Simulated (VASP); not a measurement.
The cell holds one Mo (bcc) (111) slab, with vacuum along c, ions free to move until forces fall under 0.03 eV/Å, no reconstruction beyond this cell, dipole correction on.

Consider the following.

```
CELL_PARAMETERS angstrom
      4.43116     0.00000     0.00000
     -2.21558     3.83750     0.00000
      0.00000     0.00000    23.96557
ATOMIC_POSITIONS crystal
  Mo 0.00000 0.00000 0.34134
  Mo 0.66667 0.33333 0.37069
  Mo 0.33333 0.66667 0.39977
  Mo 0.00000 0.00000 0.44345
  Mo 0.66667 0.33333 0.47892
  Mo 0.33333 0.66667 0.52108
  Mo 0.00000 0.00000 0.55655
  Mo 0.66667 0.33333 0.60023
  Mo 0.33333 0.66667 0.62931
  Mo 0.00000 0.00000 0.65866
```

Method: PBEsol GGA, VASP's PBE PAW potentials (set 64) (plane waves; VASP). Numerical set-up: 400 eV cut-off, 7×7×1 Γ-centred mesh, first-order Methfessel-Paxton smearing of 0.10 eV, potentials Mo_sv.

Slab and bulk use different k-meshes, so the surface energy is good to a few per cent at best.

Predict its surface energy, work function, band gap (on the k-mesh).

```yaml
surface_energy: 3.34 J/m²
work_function: 4.06 eV
band gap (on the k-mesh): none (metal, semimetal or under 0.01 eV)
```

Measured: work function 4.52 eV (computed value off by -0.46 eV), as given by Richard Tran et al., Surface Science (2019), arXiv:1902.07811.

The cell is a thin slab with vacuum, built from Mo (bcc): (111) face.
